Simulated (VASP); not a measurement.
# TiO₂: convergence, phonons at the zone centre

TiO₂, P4_2/mnm (no. 136), 6 atoms in the cell. PBE, zone-centre phonons; PAW potentials Ti_sv, O (PBE set). VASP 6.6.1.

Wanted: optical modes within 2 cm⁻¹.

Geometry: relaxed with this functional.

POSCAR:
```
TiO2
1.0
    4.6445626532      0.0000000000      0.0000000000
    0.0000000000      4.6445626532      0.0000000000
    0.0000000000      0.0000000000      2.9668791253
Ti O
2 4
Direct
    0.0000000000      0.0000000000      0.5000000000
    0.5000000000      0.5000000000      0.0000000000
    0.3049935020      0.3049935020      0.5000000000
    0.1950064980      0.8049935020      0.0000000000
    0.8049935020      0.1950064980      0.0000000000
    0.6950064980      0.6950064980      0.5000000000
```

The series start from Plane-wave cutoff (eV): 520; k mesh: 4x4x8; SCF threshold (eV): 1e-7; Precision mode: Accurate. Each series keeps the choices made before it, and each single choice may use up half of a tolerance.

## Plane-wave cutoff (eV)

| Plane-wave cutoff (eV) | Optical modes, largest deviation (cm⁻¹) | SCF iterations | Time (s) |
|---|---|---|---|
| 320 | 46.2 | 91 | 44 |
| 400 | 27.3 | 91 | 61 |
| 520 | 20.4 | 92 | 84 |
| 600 | 12.4 | 92 | 98 |
| 720 (reference) | 0.0 | 92 | 130 |

Chosen: 720; the next looser run is off by more than half of the tolerance, so convergence isn't shown beyond this value.

## k mesh

| k mesh | Optical modes, largest deviation (cm⁻¹) | SCF iterations | Time (s) |
|---|---|---|---|
| 2x2x4 | 110.6 | 94 | 54 |
| 4x4x4 | 51.6 | 92 | 81 |
| 4x4x6 | 20.2 | 91 | 137 |
| 4x4x8 | 5.0 | 92 | 130 |
| 6x6x10 (reference) | 0.0 | 92 | 398 |

Chosen: 6x6x10; the next looser run is off by more than half of the tolerance, so convergence isn't shown beyond this value.

## SCF threshold (eV)

| SCF threshold (eV) | Optical modes, largest deviation (cm⁻¹) | SCF iterations | Time (s) |
|---|---|---|---|
| 1e-6 | 6.4 | 77 | 279 |
| 1e-7 | 0.3 | 92 | 398 |
| 1e-8 (reference) | 0.0 | 104 | 342 |

Chosen: 1e-7, the loosest value from which every tighter one stays within half of the tolerance.

## Precision mode

| Precision mode | Optical modes, largest deviation (cm⁻¹) | SCF iterations | Time (s) |
|---|---|---|---|
| Accurate | 0.0 | 92 | 398 |
| Normal | 2.1 | 92 | 150 |
| Single | 37.0 | 92 | 364 |

Chosen: Accurate; no other choice that stays within half of the tolerance saves 30 % of the time.

## All choices together

| Input | Optical modes, largest deviation (cm⁻¹) |
|---|---|
| program defaults, k mesh 4x4x6 (naive) | 27.6 |
| chosen settings | 0.3 |
| reference settings throughout | 0.0 |

The chosen settings stay within the tolerance of the reference run, but the reference itself isn't shown to be converged in: Plane-wave cutoff (eV), k mesh.

## The input

INCAR:
```
SYSTEM = TiO2
  PREC = Accurate
  ENCUT = 720
  EDIFF = 1E-7
  ISMEAR = 0
  SIGMA = 0.02
  LREAL = .False.
  LASPH = .True.
  ALGO = Normal
  NELM = 120
  LWAVE = .False.
  LCHARG = .False.
  GGA = PE
  IBRION = 6
  NFREE = 2
  POTIM = 0.015
  NSW = 1
  ISIF = 2
  KPAR = 4
```

KPOINTS:
```
Automatic mesh
0
Gamma
  6 6 10
  0 0 0
```

Commands:
```
cat potpaw_PBE.64/Ti_sv/POTCAR potpaw_PBE.64/O/POTCAR > POTCAR
mpirun -np 4 vasp_std > vasp.out
```

Limits: the long-range field of polar modes isn't in these frequencies, so the longitudinal modes come out as transverse ones; one or more zone-centre modes are imaginary, so this cell isn't at a minimum for its atoms; the cell was relaxed beforehand at a higher cutoff and on a dense mesh; whether these settings would do for relaxing it wasn't tried.

The chosen input took VASP 6.6.1 398 s on 4 cores (Intel Xeon 6975P-C (Granite Rapids)), a shared host.

## An input that fails: band parallelism (NCORE) with displacements that lower the symmetry

VASP's message: VASP internal routines have requested a change of the k-point set. Unfortunately, this is only possible if NPAR=number of nodes. Please remove the tag NPAR from the INCAR file and restart the ….

Changes against the starting input:
```
- KPAR = 4
+ KPAR = 1
+ NCORE = 2
```
